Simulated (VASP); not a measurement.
# ScB2 in VASP: a series of runs

The runs below take ScB2 through single point, with r2SCAN.

All numbers are computed with VASP 6.6.1; they aren't measurements. Logs are shortened: lines on timing, memory, paths and dates and some standing lists are left out, and cuts for length are marked.

## 1. The cell of the first run

Symmetry: P6/mmm, No. 191, hexagonal system. The conventional cell has a = 3.059 Å, b = 3.059 Å, c = 3.410 Å, α = 90.00°, β = 90.00°, γ = 120.00°. Within 3.2 Å of Sc (site symmetry 6/mmm) lie 12 B at 2.46 Å and 6 Sc at 3.06 Å. B (site symmetry -6m2) has 3 B at 1.77 Å within 2.3 Å.

## 2. Single point, r2SCAN

POSCAR reads:

```
ScB2
1.0
    1.5297482189      2.6496016379      0.0000000000
   -1.5297482189      2.6496016379      0.0000000000
    0.0000000000      0.0000000000      3.4104668764
Sc B
1 2
Direct
    0.0000000000      0.0000000000      0.0000000000
    0.3333333333      0.3333333333      0.5000000000
    0.6666666667      0.6666666667      0.5000000000
```

INCAR.step1 reads:

```
ALGO     = Normal         # electronic algorithm
EDIFF    = 1E-4           # SCF threshold, eV
ENCUT    = 520            # plane-wave cutoff, eV
GGA      = PE             # functional
ISMEAR   = 0              # smearing method
LASPH    = T              # aspherical terms in the spheres
LCHARG   = F              # write CHGCAR
LREAL    = F              # projectors in reciprocal space
LWAVE    = T              # write WAVECAR
NBANDS   = 16             # bands
NELM     = 100            # most SCF steps
PREC     = Accurate       # precision mode
SIGMA    = 0.0836         # smearing width, eV
```

INCAR.step2 reads:

```
ALGO     = Normal         # electronic algorithm
EDIFF    = 1E-7           # SCF threshold, eV
ENCUT    = 520            # plane-wave cutoff, eV
ISIF     = 2              # what is computed and relaxed
ISMEAR   = 0              # smearing method
ISTART   = 1            
LASPH    = T              # aspherical terms in the spheres
LCHARG   = F              # write CHGCAR
LMIXTAU  = T            
LREAL    = F              # projectors in reciprocal space
LWAVE    = F              # write WAVECAR
METAGGA  = R2SCAN         # meta-GGA
NBANDS   = 16             # bands
NELM     = 100            # most SCF steps
PREC     = Accurate       # precision mode
SIGMA    = 0.0836         # smearing width, eV
```

KPOINTS reads:

```
k-points
0
Gamma
  12 12 6
```

Potentials or basis: VASP PAW PBE potentials, release 64 (Sc_sv, B).

Launch:

```sh
> cat potpaw_PBE.64/Sc_sv/POTCAR potpaw_PBE.64/B/POTCAR > POTCAR
> cp INCAR.step1 INCAR
> mpirun -np 1 vasp_std > vasp.out
> cp INCAR.step2 INCAR
> mpirun -np 1 vasp_std > vasp.out
```

OUTCAR:

```text
EDIFF = 1E-7
   ENCUT = 520
   ISIF = 2
   ISMEAR = 0
   ISTART = 1
   LASPH = T
   LREAL = F
   METAGGA = R2SCAN
   NELM = 100
   PREC = Accurate

 ion  position               nearest neighbor table
   1  0.000  0.000  0.000-   2 2.46   3 2.46   2 2.46   3 2.46   3 2.46   3 2.46   3 2.46   3 2.46
                             2 2.46   2 2.46   2 2.46   2 2.46
   2  0.333  0.333  0.500-   3 1.77   3 1.77   3 1.77   1 2.46   1 2.46   1 2.46   1 2.46   1 2.46
                             1 2.46
   3  0.667  0.667  0.500-   2 1.77   2 1.77   2 1.77   1 2.46   1 2.46   1 2.46   1 2.46   1 2.46
                             1 2.46

  LATTYP: Found a hexagonal cell.
 ALAT       =     3.0594964378
 C/A-ratio  =     1.1147150996

  Lattice vectors:

 A1 = (   1.5297482189,  -2.6496016379,   0.0000000000)
 A2 = (   1.5297482189,   2.6496016379,   0.0000000000)
 A3 = (   0.0000000000,   0.0000000000,   3.4104668764)

Analysis of symmetry for initial positions (statically):
=====================================================================
 Subroutine PRICEL returns:
 Original cell was already a primitive cell.

 Routine SETGRP: Setting up the symmetry group for a
 hexagonal supercell.

 Subroutine GETGRP returns: Found 24 space group operations
 (whereof 24 operations were pure point group operations)
 out of a pool of 24 trial point group operations.

The static configuration has the point symmetry D_6h.

Analysis of symmetry for dynamics (positions and initial velocities):
=====================================================================
 Subroutine PRICEL returns:
 Original cell was already a primitive cell.

 Routine SETGRP: Setting up the symmetry group for a
 hexagonal supercell.

 Subroutine GETGRP returns: Found 24 space group operations
 (whereof 24 operations were pure point group operations)
 out of a pool of 24 trial point group operations.

The dynamic configuration has the point symmetry D_6h.

 Subroutine INISYM returns: Found 24 space group operations
 (whereof 24 operations are pure point group operations),
 and found     1 'primitive' translations

----------------------------------------------------------------------------------------

                                     Primitive cell

  volume of cell :      27.6468

  direct lattice vectors                    reciprocal lattice vectors
     1.529748219  2.649601638  0.000000000     0.326851173  0.188707613  0.000000000
    -1.529748219  2.649601638  0.000000000    -0.326851173  0.188707613  0.000000000
     0.000000000  0.000000000  3.410466876     0.000000000  0.000000000  0.293214987

  length of vectors
     3.059496438  3.059496438  3.410466876     0.377415226  0.377415226  0.293214987

  position of ions in fractional coordinates (direct lattice)
     0.000000000  0.000000000  0.000000000
     0.333333333  0.333333333  0.500000000
     0.666666667  0.666666667  0.500000000

  ion indices of the primitive-cell ions
   primitive index   ion index
                 1           1
                 2           2
                 3           3

----------------------------------------------------------------------------------------

 KPOINTS: k-points

Automatic generation of k-mesh.
 Grid dimensions read from file:
 generate k-points for:   12   12    6

 Generating k-lattice:

  Cartesian coordinates                     Fractional coordinates (reciprocal lattice)
     0.027237598  0.015725634  0.000000000     0.083333333  0.000000000  0.000000000
    -0.027237598  0.015725634  0.000000000     0.000000000  0.083333333  0.000000000
     0.000000000  0.000000000  0.048869164     0.000000000  0.000000000  0.166666667

  Length of vectors
     0.031451269  0.031451269  0.048869164

  Shift w.r.t. Gamma in fractional coordinates (k-lattice)
     0.000000000  0.000000000  0.000000000

 Subroutine IBZKPT returns following result:
 ===========================================

 Found     76 irreducible k-points:

 Following reciprocal coordinates:
            Coordinates               Weight
  0.000000  0.000000  0.000000      1.000000
  0.083333 -0.000000  0.000000      6.000000
  0.166667  0.000000  0.000000      6.000000
  0.250000 -0.000000  0.000000      6.000000
  0.333333  0.000000  0.000000      6.000000
  0.416667 -0.000000  0.000000      6.000000
[... 16 lines left out ...]
  0.250000 -0.000000  0.166667     12.000000
  0.333333  0.000000  0.166667     12.000000
 [... further k-points ...]
   k-points           NKPTS =     76   k-points in BZ     NKDIM =     76   number of bands    NBANDS=     16
   number of dos      NEDOS =    301   number of ions     NIONS =      3
   total plane-waves  NPLWV =  16128
   dimension x,y,z NGX =    24 NGY =   24 NGZ =   28
   dimension x,y,z NGXF=    48 NGYF=   48 NGZF=   56
   ions per type =               1   2
   NGX,Y,Z   is equivalent  to a cutoff of  13.04, 13.04, 13.65 a.u.
   NGXF,Y,Z  is equivalent  to a cutoff of  26.08, 26.08, 27.30 a.u.
 SYSTEM =  unknown system
   PREC   = accura    normal or accurate (medium, high low for compatibility)
   ISTART =      1    job   : 0-new  1-cont  2-samecut
   ICHARG =      0    charge: 1-file 2-atom 10-const
   ISPIN  =      1    spin polarized calculation?
   LNONCOLLINEAR =      F non collinear calculations
   LSORBIT =      F    spin-orbit coupling
   LASPH  =      T    aspherical Exc in radial PAW
   ENCUT  =  520.0 eV  38.22 Ry    6.18 a.u.   5.69  5.69  6.34*2*pi/ulx,y,z
   NELM   =    100;   NELMIN=  2; NELMDL=  0     # of ELM steps
   EDIFF  = 0.1E-06   stopping-criterion for ELM
   LREAL  =      F    real-space projection
   EDIFFG = 0.1E-05   stopping-criterion for IOM
   NSW    =      0    number of steps for IOM
   IBRION =     -1    ionic relax: 0-MD 1-quasi-New 2-CG
   NFREE  =      0    steps in history (QN), initial steepest desc. (CG)
   ISIF   =      2    stress and relaxation
   ISYM   =      2    0-nonsym 1-usesym 2-fastsym
   POTIM  = 0.5000    time-step for ionic-motion
   TEBEG  =    0.0;   TEEND  =   0.0 temperature during run
   PSTRESS=    0.0 pullay stress
   NELECT =      17.0000    total number of electrons
   NUPDOWN=      -1.0000    fix difference up-down
   EMIN   =  10.00;   EMAX   =-10.00  energy-range for DOS
   EFERMI =   0.00;   METHOD = LEGACY
   ISMEAR =     0;   SIGMA  =   0.08  broadening in eV -4-tet -1-fermi 0-gaus
   EFERMI_NEDOS =   21; number of points for ismear=-14 and -15
   IALGO  =     38    algorithm
   IMIX   =      4    mixing-type and parameters
     AMIX     =   0.40;   BMIX     =  1.00
     AMIX_MAG =   1.60;   BMIX_MAG =  1.00
  volume/ion in A,a.u.               =       9.22        62.19
  Fermi-wavevector in a.u.,A,eV,Ry     =   1.392119  2.630723 26.368025  1.937995
  Thomas-Fermi vector in A             =   2.515892
   LORBIT       =      0    0 simple, 1 ext, 2 COOP (PROOUT), +10 PAW based schemes
   METAGGA = R2SCAN    functional components
   LHFCALC =     F    Hartree Fock is set to
   AEXX    =    0.0000 exact exchange contribution
   IVDW    =     0    specifies the selected vdW correction
   LEPSILON=     F    determine dielectric tensor
   LRPA    =     F    only Hartree local field effects (RPA)
 non-spin polarized calculation
 Gauss-broadening in eV      SIGMA  =   0.08
  energy-cutoff  :      520.00
  volume of cell :       27.65
 maximum number of plane-waves:       758
   NGX = 11   NGY = 11   NGZ = 13

 number of electron      16.9999997 magnetization

 Free energy of the ion-electron system (eV)
  ---------------------------------------------------
  ext. energy  EPLUGINS =         0.00000000
  ---------------------------------------------------
  free energy    TOTEN  =       -28.58097318 eV

  energy without entropy =      -28.57664059  energy(sigma->0) =      -28.57880688

 E-fermi :   6.7209     XC(G=0): -13.1368

 val. band max:        6.7082743985   @ k =   0.4167   0.0833   0.1667
 cond. band min:       6.7345806039   @ k =   0.1667   0.0833   0.0000
 fundamental gap:      0.0263062054
 Fermi energy:         6.7209445421

 k-point     1 :       0.0000    0.0000    0.0000
  band No.  band energies     occupation
      1     -43.2976      2.00000
      2     -21.0935      2.00000
      3     -20.7008      2.00000
      4     -20.7007      2.00000
      5      -6.1082      2.00000
      6       5.0076      2.00000
[... 8 lines left out ...]
     15      13.9880      0.00000
     16      14.6392      0.00000

 k-point     2 :       0.0833   -0.0000    0.0000
  band No.  band energies     occupation
      1     -43.2908      2.00000
      2     -21.0845      2.00000
      3     -20.7500      2.00000
      4     -20.7112      2.00000
      5      -5.9634      2.00000
      6       4.9465      2.00000
[... 8 lines left out ...]
     15      14.8392      0.00000
     16      15.1723      0.00000

 k-point     3 :       0.1667    0.0000    0.0000
  band No.  band energies     occupation
      1     -43.2724      2.00000
      2     -21.0596      2.00000
      3     -20.8824      2.00000
      4     -20.7395      2.00000
      5      -5.5401      2.00000
      6       4.0600      2.00000
[... 8 lines left out ...]
     15      16.0036      0.00000
     16      16.5106      0.00000

 k-point     4 :       0.2500   -0.0000    0.0000
  band No.  band energies     occupation
      1     -43.2471      2.00000
      2     -21.0585      2.00000
      3     -21.0255      2.00000
      4     -20.7778      2.00000
      5      -4.8667      2.00000
      6       2.6192      2.00000
[... 8 lines left out ...]
     15      15.4974      0.00000
     16      17.8786      0.00000
[... 324 lines left out ...]
 k-point    22 :       0.1667    0.0000    0.1667
  band No.  band energies     occupation
      1     -43.2682      2.00000
      2     -21.1277      2.00000
      3     -20.8745      2.00000
      4     -20.7340      2.00000
      5      -5.2264      2.00000
      6       3.5089      2.00000
[... 8 lines left out ...]
     15      15.9494      0.00000
     16      16.8806      0.00000

 k-point    23 :       0.2500   -0.0000    0.1667
  band No.  band energies     occupation
      1     -43.2430      2.00000
      2     -21.0929      2.00000
      3     -21.0451      2.00000
      4     -20.7717      2.00000
      5      -4.6089      2.00000
      6       2.6020      2.00000
[... 8 lines left out ...]
     15      16.2239      0.00000
     16      18.5720      0.00000

 k-point    24 :       0.3333    0.0000    0.1667
  band No.  band energies     occupation
      1     -43.2177      2.00000
      2     -21.2188      2.00000
      3     -21.0499      2.00000
      4     -20.8092      2.00000
      5      -3.7932      2.00000
      6       1.1222      2.00000
[... 8 lines left out ...]
     15      16.1380      0.00000
     16      18.7284      0.00000

 [... further k-points ...]

------------------------ aborting loop because EDIFF is reached ----------------------------------------

  FORCE on cell =-STRESS in cart. coord.  units (eV):
  Direction    XX          YY          ZZ          XY          YZ          ZX
  --------------------------------------------------------------------------------------
  -------------------------------------------------------------------------------------
  Total        3.6363363      3.6363363      3.7156167      0.0000000      0.0000000      0.0000000
  in kB      210.7318866    210.7318866    215.3263200      0.0000000      0.0000000      0.0000000
  external PRESSURE =     212.2633644 kB  Pullay stress =       0.0000000 kB

 VOLUME and BASIS-vectors are now :
 -----------------------------------------------------------------------------
  energy-cutoff  :      520.00
  volume of cell :       27.65
      direct lattice vectors                 reciprocal lattice vectors
     1.529748219  2.649601638  0.000000000     0.326851173  0.188707613  0.000000000
    -1.529748219  2.649601638  0.000000000    -0.326851173  0.188707613  0.000000000
     0.000000000  0.000000000  3.410466876     0.000000000  0.000000000  0.293214987

 POSITION                                       TOTAL-FORCE (eV/Angst)
 -----------------------------------------------------------------------------------
      0.00000      0.00000      0.00000         0.000000      0.000000      0.000000
      0.00000      1.76640      1.70523        -0.000000     -0.000000      0.000000
      0.00000      3.53280      1.70523         0.000000     -0.000000      0.000000
 -----------------------------------------------------------------------------------
    total drift:                                0.000000     -0.000000     -0.000000

  FREE ENERGIE OF THE ION-ELECTRON SYSTEM (eV)
  ---------------------------------------------------
  free  energy   TOTEN  =       -28.5809731798 eV

  energy  without entropy=      -28.5766405882  energy(sigma->0) =      -28.57880688
```

Run time: 91 s. Hardware: 1 thread of Intel Xeon Platinum 8259CL at 2.50GHz (Skylake/Cascade Lake), shared host; peak memory 0.17 GiB.

Results:

- Free energy: -28.5810 eV
- Pressure: 21.2 GPa
- Band gap on the k mesh: zero (an odd number of electrons rules out a gap without spin polarisation)

Levels at points of the mesh, in eV from the Fermi level:
```
           k point  band 7  band 8  band 9  band 10  band 11  band 12
(0.00, 0.00, 0.00)   -1.02   -1.02   -0.32     4.74     4.74     5.68
(0.50, 0.00, 0.00)   -2.23   -2.13   -0.45     3.92     4.07     5.82
(0.00, 0.00, 0.50)    0.52    0.52    2.23     2.23     2.82     2.82
(0.50, 0.00, 0.50)   -3.33   -2.38   -1.72     5.14     6.01     6.46
```

Caveat: the cell is squeezed below the rest volume of this level; the PAW data sets were made with another functional, which shifts forces and pressure a little.

## 3. Single point, r2SCAN

This run uses another cell than the first one, of 10.55 Å³/atom.

POSCAR reads:

```
ScB2
1.0
    1.5987810000      2.7691700000      0.0000000000
   -1.5987810000      2.7691700000      0.0000000000
    0.0000000000      0.0000000000      3.5731490000
Sc B
1 2
Direct
    0.0000000000      0.0000000000      0.0000000000
    0.3333000000      0.3334000000      0.5000000000
    0.6666000000      0.6667000000      0.5000000000
```

INCAR.step1 is that of step 2.

Changes to INCAR.step2 since step 2:

```diff
@@ -7,5 +7,7 @@
 LASPH    = T              # aspherical terms in the spheres
-LCHARG   = F              # write CHGCAR
+LCHARG   = T              # write CHGCAR
+LELF     = T              # ELF
 LMIXTAU  = T            
 LREAL    = F              # projectors in reciprocal space
+LVHAR    = T            
 LWAVE    = F              # write WAVECAR
```

KPOINTS reads:

```
k-points
0
Gamma
  12 12 9
```

Potentials or basis: VASP PAW PBE potentials, release 64 (Sc_sv, B).

Launch:

```sh
> cat potpaw_PBE.64/Sc_sv/POTCAR potpaw_PBE.64/B/POTCAR > POTCAR
> cp INCAR.step1 INCAR
> mpirun -np 1 vasp_std > vasp.out
> cp INCAR.step2 INCAR
> mpirun -np 1 vasp_std > vasp.out
```

Run time: 2.5 min. Hardware: 1 thread of Intel Xeon Platinum 8488C (Sapphire Rapids), shared host; peak memory 0.23 GiB.

It converged, with:

```yaml
Free_energy: -28.7150 eV
Pressure: -8.0 GPa
Band_gap_on_the_k_mesh: zero (an odd number of electrons rules out a gap without spin polarisation)
```

Forces in eV/Å, atoms in the order of the input:
```
Sc  -0.001  0.000  0.000
B    0.001 -0.002  0.000
B    0.001  0.002  0.000
```

Stress tensor (GPa, compression positive):
```
-9.11  0.00  0.00
 0.00 -9.11  0.00
 0.00  0.00 -5.77
```

Levels at points of the mesh, in eV from the Fermi level:
```tsv
k point	band 5	band 6	band 7	band 8	band 9	band 10	band 11	band 12
(0.00, 0.00, 0.00)	-12.32	-1.88	-0.99	-0.99	-0.33	4.03	4.03	4.82
(0.50, 0.00, 0.00)	-8.42	-7.97	-2.14	-2.04	-0.38	3.36	3.53	4.94
(0.50, 0.50, 0.00)	-8.42	-7.98	-2.13	-2.04	-0.37	3.36	3.53	4.94
```

Caveat: the cell is stretched beyond the rest volume of this level; the stress differs between the axes, so the cell is off its rest shape; the PAW data sets were made with another functional, which shifts forces and pressure a little.
